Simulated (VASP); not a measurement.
# YN: molecular dynamics, part 3 of 3

How do the atoms of YN move at these temperatures? The start is a cell from a database of measured crystal structures.

VASP 6.6.1; PBE; plane waves and PAW (Y_sv, N).

So far. Step 2 (Relax the host): The run ended after 3 ionic steps, 0.004 eV below its first step, once forces and stress met EDIFFG = -0.02.

## Step 3: Molecular dynamics (continued)

Second half of the stage. The pair distribution g(r) by r; read off at these points:

```csv
r (Å),Y-Y,Y-N,N-N
0.04,0,0,0
0.21,0,0,0
0.39,0,0,0
0.56,0,0,0
0.64,0,0,0
0.81,0,0,0
0.99,0,0,0
1.16,0,0,0
1.33,0,0,0
1.50,0,0,0
1.67,0,0,0
1.84,0,0,0
1.93,0,0.019,0
2.10,0,1.62,0
2.27,0,4.41,0
2.44,0,3.86,0
2.61,0,2.25,0
2.79,0,1.49,0
2.96,0,0.473,0.196
3.04,0,0.2,0.216
3.21,1.57,0,1.92
3.39,6.33,0.012,4.38
3.56,4.69,0.006,4.72
3.73,1.10,0.267,1.42
3.90,0.094,0.614,0.244
4.07,0,1.28,0.017
4.16,0,1.68,0.017
4.33,0,1.58,0.008
4.50,0.028,1.14,0.141
4.67,0.68,0.36,0.503
4.84,1.44,0.103,1.25
5.01,1.15,0.511,1.12
5.19,0.393,1.56,0.271
5.36,0,2.94,0.094
5.44,0,3.02,0.106
5.61,0.14,2.48,0.602
5.79,1.61,1.43,1.60
5.96,3.59,0.508,3.13
```

From every step, with the plain mean of all displacements taken off; figures from the saved frames alone differ a little. Mean square displacement against time:

```csv
time (fs),Y (Å²),N (Å²)
10,0.00610,0.0207
20,0.0224,0.0527
30,0.0441,0.0654
40,0.0647,0.065
50,0.0762,0.0580
60,0.0755,0.0566
70,0.0669,0.0633
80,0.058,0.0637
90,0.0528,0.0679
100,0.0495,0.0802
110,0.0452,0.0753
120,0.0435,0.0625
130,0.0464,0.0625
140,0.0511,0.0715
150,0.0526,0.0842
160,0.0508,0.0864
170,0.0498,0.0721
180,0.0525,0.0621
190,0.0561,0.0599
200,0.0562,0.0571
210,0.0547,0.0686
220,0.0558,0.0903
230,0.0611,0.0936
240,0.0678,0.0722
```

## Step 4: Molecular dynamics, bad settings

File INCAR:

```
SYSTEM = YN
PREC = Normal
ENCUT = 120
EDIFF = 1E-04
NELM = 60
ISMEAR = -1
SIGMA = 0.1551
LREAL = Auto
ALGO = Fast
GGA = PE
NBANDS = 120
LWAVE = .FALSE.
LCHARG = .FALSE.
NCORE = 4
IBRION = 0
NSW = 30
POTIM = 1
TEBEG = 600
MDALGO = 1
ANDERSEN_PROB = 0
ISYM = 0
NWRITE = 1
```

File POSCAR:

```
YN
1.0
    0.0000000000      4.9049660814      4.9049660814
    4.9049660814      0.0000000000      4.9049660814
    7.3574491221      7.3574491221      0.0000000000
Y N
12 12
Direct
    0.0000000000      0.0000000000      0.0000000000
    0.0000000000      0.0000000000      0.3333333333
    0.0000000000      0.0000000000      0.6666666667
    0.0000000000      0.5000000000      0.0000000000
    0.0000000000      0.5000000000      0.3333333333
    0.0000000000      0.5000000000      0.6666666667
    0.5000000000      0.0000000000      0.0000000000
    0.5000000000      0.0000000000      0.3333333333
    0.5000000000      0.0000000000      0.6666666667
    0.5000000000      0.5000000000      0.0000000000
    0.5000000000      0.5000000000      0.3333333333
    0.5000000000      0.5000000000      0.6666666667
    0.2500000000      0.2500000000      0.1666666667
    0.2500000000      0.2500000000      0.5000000000
    0.2500000000      0.2500000000      0.8333333333
    0.2500000000      0.7500000000      0.1666666667
    0.2500000000      0.7500000000      0.5000000000
    0.2500000000      0.7500000000      0.8333333333
    0.7500000000      0.2500000000      0.1666666667
    0.7500000000      0.2500000000      0.5000000000
    0.7500000000      0.2500000000      0.8333333333
    0.7500000000      0.7500000000      0.1666666667
    0.7500000000      0.7500000000      0.5000000000
    0.7500000000      0.7500000000      0.8333333333
```

File KPOINTS:

```
Automatic mesh
0
Gamma
1 1 1
0 0 0
```

Potentials, in the order of the species: Y_sv and N (PBE family, release 64).

On the command line:

```bash
$ mpirun -np 4 vasp_gam
```

What it wrote:

```text
[... set-up lines as in an earlier step ...]
 entering main loop
       N       E                     dE             d eps       ncg     rms          rms(c)
DAV:   1     0.640929665801E+03    0.64093E+03   -0.47039E+04   320   0.597E+02
DAV:   2    -0.182619123385E+03   -0.82355E+03   -0.78072E+03   296   0.216E+02
DAV:   3    -0.260142522008E+03   -0.77523E+02   -0.75063E+02   328   0.540E+01
DAV:   4    -0.265007172312E+03   -0.48647E+01   -0.48468E+01   320   0.126E+01
DAV:   5    -0.265226478618E+03   -0.21931E+00   -0.21927E+00   336   0.215E+00    0.118E+02
RMM:   6    -0.251914122725E+03    0.13312E+02   -0.78677E+00   243   0.714E+00    0.667E+01
RMM:   7    -0.246839292587E+03    0.50748E+01   -0.12327E+01   253   0.900E+00    0.573E+00
RMM:   8    -0.246853514626E+03   -0.14222E-01   -0.74809E-01   268   0.204E+00    0.167E+00
RMM:   9    -0.246850204092E+03    0.33105E-02   -0.96098E-02   290   0.593E-01    0.594E-01
RMM:  10    -0.246850762326E+03   -0.55823E-03   -0.24406E-02   282   0.346E-01    0.238E-01
RMM:  11    -0.246850498396E+03    0.26393E-03   -0.66519E-03   295   0.142E-01    0.112E-01
RMM:  12    -0.246850601032E+03   -0.10264E-03   -0.11042E-03   255   0.564E-02    0.395E-02
RMM:  13    -0.246850615755E+03   -0.14723E-04   -0.25917E-04   178   0.263E-02
      1 T=   600. E= -.24506709E+03 F= -.24685062E+03 E0= -.24650764E+03  EK= 0.17835E+01 SP= 0.00E+00 SK= 0.00E+00
 bond charge predicted
       N       E                     dE             d eps       ncg     rms          rms(c)
DAV:   1    -0.246837999823E+03    0.12601E-01   -0.25375E+00   272   0.427E+00    0.121E+00
RMM:   2    -0.246838492698E+03   -0.49288E-03   -0.86351E-02   249   0.749E-01    0.554E-01
RMM:   3    -0.246840284478E+03   -0.17918E-02   -0.13384E-02   329   0.247E-01    0.158E-01
RMM:   4    -0.246840773778E+03   -0.48930E-03   -0.29945E-03   379   0.102E-01    0.702E-02
RMM:   5    -0.246840834866E+03   -0.61088E-04   -0.80490E-04   276   0.456E-02
      2 T=   597. E= -.24506724E+03 F= -.24684083E+03 E0= -.24649775E+03  EK= 0.17736E+01 SP= 0.00E+00 SK= 0.00E+00
[... from here on, the cycles between the ionic steps are left out ...]
      3 T=   587. E= -.24506733E+03 F= -.24681283E+03 E0= -.24646925E+03  EK= 0.17455E+01 SP= 0.00E+00 SK= 0.00E+00
      4 T=   572. E= -.24506718E+03 F= -.24676755E+03 E0= -.24642350E+03  EK= 0.17004E+01 SP= 0.00E+00 SK= 0.00E+00
      5 T=   551. E= -.24506695E+03 F= -.24670646E+03 E0= -.24636162E+03  EK= 0.16395E+01 SP= 0.00E+00 SK= 0.00E+00
      6 T=   526. E= -.24506679E+03 F= -.24663163E+03 E0= -.24628595E+03  EK= 0.15648E+01 SP= 0.00E+00 SK= 0.00E+00
      7 T=   497. E= -.24506667E+03 F= -.24654552E+03 E0= -.24619863E+03  EK= 0.14788E+01 SP= 0.00E+00 SK= 0.00E+00
      8 T=   466. E= -.24506646E+03 F= -.24645105E+03 E0= -.24610322E+03  EK= 0.13846E+01 SP= 0.00E+00 SK= 0.00E+00
      9 T=   432. E= -.24506616E+03 F= -.24635139E+03 E0= -.24600242E+03  EK= 0.12852E+01 SP= 0.00E+00 SK= 0.00E+00
     10 T=   398. E= -.24506587E+03 F= -.24624989E+03 E0= -.24590016E+03  EK= 0.11840E+01 SP= 0.00E+00 SK= 0.00E+00
     11 T=   365. E= -.24506556E+03 F= -.24614993E+03 E0= -.24579934E+03  EK= 0.10844E+01 SP= 0.00E+00 SK= 0.00E+00
     12 T=   333. E= -.24506531E+03 F= -.24605481E+03 E0= -.24570383E+03  EK= 0.98949E+00 SP= 0.00E+00 SK= 0.00E+00
     13 T=   304. E= -.24506512E+03 F= -.24596751E+03 E0= -.24561611E+03  EK= 0.90239E+00 SP= 0.00E+00 SK= 0.00E+00
     14 T=   278. E= -.24506495E+03 F= -.24589070E+03 E0= -.24553950E+03  EK= 0.82575E+00 SP= 0.00E+00 SK= 0.00E+00
     15 T=   256. E= -.24506482E+03 F= -.24582658E+03 E0= -.24547569E+03  EK= 0.76177E+00 SP= 0.00E+00 SK= 0.00E+00
     16 T=   239. E= -.24506470E+03 F= -.24577672E+03 E0= -.24542659E+03  EK= 0.71202E+00 SP= 0.00E+00 SK= 0.00E+00
     17 T=   228. E= -.24506465E+03 F= -.24574210E+03 E0= -.24539297E+03  EK= 0.67745E+00 SP= 0.00E+00 SK= 0.00E+00
     18 T=   221. E= -.24506464E+03 F= -.24572304E+03 E0= -.24537544E+03  EK= 0.65840E+00 SP= 0.00E+00 SK= 0.00E+00
     19 T=   220. E= -.24506464E+03 F= -.24571917E+03 E0= -.24537331E+03  EK= 0.65453E+00 SP= 0.00E+00 SK= 0.00E+00
     20 T=   224. E= -.24506471E+03 F= -.24572949E+03 E0= -.24538581E+03  EK= 0.66478E+00 SP= 0.00E+00 SK= 0.00E+00
     21 T=   231. E= -.24506481E+03 F= -.24575234E+03 E0= -.24541101E+03  EK= 0.68753E+00 SP= 0.00E+00 SK= 0.00E+00
     22 T=   242. E= -.24506494E+03 F= -.24578561E+03 E0= -.24544694E+03  EK= 0.72067E+00 SP= 0.00E+00 SK= 0.00E+00
     23 T=   256. E= -.24506510E+03 F= -.24582679E+03 E0= -.24549093E+03  EK= 0.76169E+00 SP= 0.00E+00 SK= 0.00E+00
     24 T=   272. E= -.24506527E+03 F= -.24587308E+03 E0= -.24554014E+03  EK= 0.80781E+00 SP= 0.00E+00 SK= 0.00E+00
     25 T=   288. E= -.24506544E+03 F= -.24592154E+03 E0= -.24559158E+03  EK= 0.85610E+00 SP= 0.00E+00 SK= 0.00E+00
     26 T=   304. E= -.24506560E+03 F= -.24596923E+03 E0= -.24564223E+03  EK= 0.90363E+00 SP= 0.00E+00 SK= 0.00E+00
     27 T=   319. E= -.24506576E+03 F= -.24601332E+03 E0= -.24568916E+03  EK= 0.94756E+00 SP= 0.00E+00 SK= 0.00E+00
     28 T=   331. E= -.24506591E+03 F= -.24605128E+03 E0= -.24572981E+03  EK= 0.98537E+00 SP= 0.00E+00 SK= 0.00E+00
     29 T=   341. E= -.24506605E+03 F= -.24608093E+03 E0= -.24576192E+03  EK= 0.10149E+01 SP= 0.00E+00 SK= 0.00E+00
Information: wavefunction orthogonal band  119  0.8861
 bond charge predicted
 prediction of wavefunctions
       N       E                     dE             d eps       ncg     rms          rms(c)
DAV:   1    -0.246100324527E+03   -0.19434E-01   -0.33907E-03   296   0.136E+00    0.286E-02
RMM:   2    -0.246100518628E+03   -0.19410E-03   -0.20422E-03   297   0.852E-02    0.185E-02
RMM:   3    -0.246100549996E+03   -0.31368E-04   -0.34314E-04   204   0.334E-02
     30 T=   348. E= -.24506616E+03 F= -.24610055E+03 E0= -.24578371E+03  EK= 0.10344E+01 SP= 0.00E+00 SK= 0.00E+00
 bond charge predicted
 prediction of wavefunctions
 wavefunctions rotated
```

The job ended after 46 s (4 MPI ranks of AMD EPYC 7R43, shared host; peak memory 0.33 GiB).

OUTCAR, selected parts (step 4):

```text
 Found      1 irreducible k-points:

   dimension x,y,z NGX =    20 NGY =   20 NGZ =   28
   dimension x,y,z NGXF=    40 NGYF=   40 NGZF=   56

   ENCUT  =  120.0 eV   8.82 Ry    2.97 a.u.   6.20  6.20  9.29*2*pi/ulx,y,z

   NELECT =     192.0000    total number of electrons

 E-fermi :   5.7445

 k-point     1 :       0.0000    0.0000    0.0000
  band No.  band energies     occupation
    ...
     93       4.9055      1.99109
     94       5.0740      1.97383
     95       5.5303      1.59842
     96       5.5756      1.49629
     97       5.7821      0.87956
     98       6.3992      0.02895
     99       6.4532      0.02052
    100       6.5929      0.00839
    101       6.6461      0.00596
    102       7.8723      0.00000
    ...

  energy-cutoff  :      120.00
  volume of cell :      354.02
      direct lattice vectors                 reciprocal lattice vectors
     0.000000000  4.904966081  4.904966081    -0.101937504  0.101937504  0.101937504
     4.904966081  0.000000000  4.904966081     0.101937504 -0.101937504  0.101937504
     7.357449122  7.357449122  0.000000000     0.067958336  0.067958336 -0.067958336

 POSITION                                       TOTAL-FORCE (eV/Angst)
 -----------------------------------------------------------------------------------
      7.31813     12.20837      4.91178         0.439506      0.518493     -0.505405
      2.52372      7.40481      4.90747        -0.649836     -0.021950      0.090493
      4.85520      4.89772      0.05553         0.374208      0.382608     -1.077030
      2.46669      4.92164      7.29038        -0.330754     -0.460458      0.552687
      4.93357      2.51063      2.44486        -0.428246     -1.937073      0.270057
      7.36902      4.99717      2.44693        -0.131645     -1.847214      0.085714
      7.33648      9.75122      2.49073         0.183461      1.035601     -0.539144
      7.34665      4.91201      7.23093        -0.449644     -0.161747      1.530872
      4.93278      7.25716      2.47575        -0.211291      1.139402     -0.510374
      2.41190      2.55822      4.95009         0.596232     -1.010940     -0.313647
      4.85813      4.83448      4.85711         0.212457      0.252507      0.695006
      7.44308      7.36077      4.95765        -0.848340      0.053978     -0.189958
      2.45573      2.40317      2.51958        -0.204752     -0.068214     -0.071539
      4.92633      4.80472      2.46177        -0.385279      0.351030     -0.045007
      7.33901      7.29114      2.54934         0.284819      0.456254     -0.514506
      4.96097      2.40207      4.93270        -0.451177      0.337874     -0.066094
      7.31023      4.96844      4.91287        -0.020949     -0.035137     -0.525273
      9.79152      7.44499      4.91320         0.396588      0.057566     -0.307254
      2.40364      5.01879      4.84666        -0.008293     -0.070915      0.060613
      4.93027      7.35529      4.85302         0.385571      0.095233      0.741052
      7.30898      9.78639      4.91847         0.198001      0.397635      0.222394
      4.84898      4.86178      7.33753         0.476629     -0.184908      0.252106
      7.33037      7.30202      7.41003         0.209766      0.327306      0.135732
      9.77295      9.68345      7.39777         0.386222      0.412370      0.008057
 -----------------------------------------------------------------------------------
    total drift:                                0.023257      0.019301     -0.020450

  FREE ENERGIE OF THE ION-ELECTRON SYSTEM (eV)
  ---------------------------------------------------
  free  energy   TOTEN  =      -246.1005499959 eV

  energy  without entropy=     -245.4668686061  energy(sigma->0) =     -245.78370930

[... 3 parts as in an earlier step ...]

[... 1 further part left out ...]
```

CONTCAR:

```
YN
   1.00000000000000
     0.0000000000000000    4.9049660813999996    4.9049660813999996
     4.9049660813999996    0.0000000000000000    4.9049660813999996
     7.3574491221000002    7.3574491221000002    0.0000000000000000
  Y               N
    12    12
Direct
    -0.0008063002694312    0.0021961881283397   -0.0068084561311395
    -0.0021784019146953    0.0026889014700922    0.3412232192026396
     0.0099959134571421    0.0013256924348797    0.6590183731534793
    -0.0065863290000457    0.4929122341174771    0.0066565913046184
     0.0022342881710980    0.4962106258310390    0.3397473724366373
     0.0076533919714329    0.4912148556199181    0.6740963684379091
     0.5000512298119694    0.0077456683615383   -0.0080143188528318
     0.4889219888878236   -0.0147161220651079    0.3416765573067608
     0.4893138821809047    0.0154304488297627    0.6601601845801848
     0.5195158350113013    0.4896845217177237    0.0013608298296326
     0.4927114087967187    0.4975321190765179    0.3286124194080416
     0.4969798552887723    0.5137601647665773    0.6691319095948475
     0.2514821489860298    0.2621980329464699    0.1589763439605753
     0.2385500945355514    0.2633427082752794    0.4940084605952250
     0.2549939540334930    0.2647537127414679    0.8209914452051046
     0.2419787139187242    0.7636745633562831    0.1651624189274968
     0.2620903237247758    0.7395214034493965    0.5005675552581449
     0.2616398979986035    0.7400390299360105    0.8374721169911084
     0.7606384586086051    0.2274742246919274    0.1750445907897768
     0.7419052206279754    0.2475044395295234    0.5051026142432132
     0.7539174785835926    0.2488355690144645    0.8275225098010561
     0.7492739572223588    0.7466651962183821    0.1612805913226406
     0.7524706560826190    0.7582501566064594    0.4908194565682581
     0.7449860996551558    0.7632342187403494    0.8194843986319502
```

The fault in the input: cutoff far too low. The run ended without an error.

## Step 5: Summary of results

| Quantity | Value |
| --- | --- |
| stage 1 (nve, from 1800 K) | mean temperature over the second half 1197 K |

**Reading.** Over the second half of the last stage the temperature averages 1197 K (no thermostat; its first frame stands at 1800 K). The stage lasts 249 fs, and over its second half the mean square displacements average 0.055 Å² for Y and 0.073 Å² for N. In the last stage all atoms vibrate about fixed places. The run is short and the cell small, so averages carry sampling noise and a crystal can overheat past its melting point. Pair distances beyond half the cell's width count periodic images.

[Lines on the potential files, build, host, timing and source positions are cut from VASP's logs without a mark.]

[Logs are printed without paths, hosts, clocks, repeated set-up lines and the standing remarks that a program may print on its own settings, such as how far it seeks lower states.]

[Hosts, paths, dates, database ids (printed as entryN), source tags and the programs' standing remarks are cut or masked in the printed files.]

[Runs that stopped without an error message from VASP are left out.]
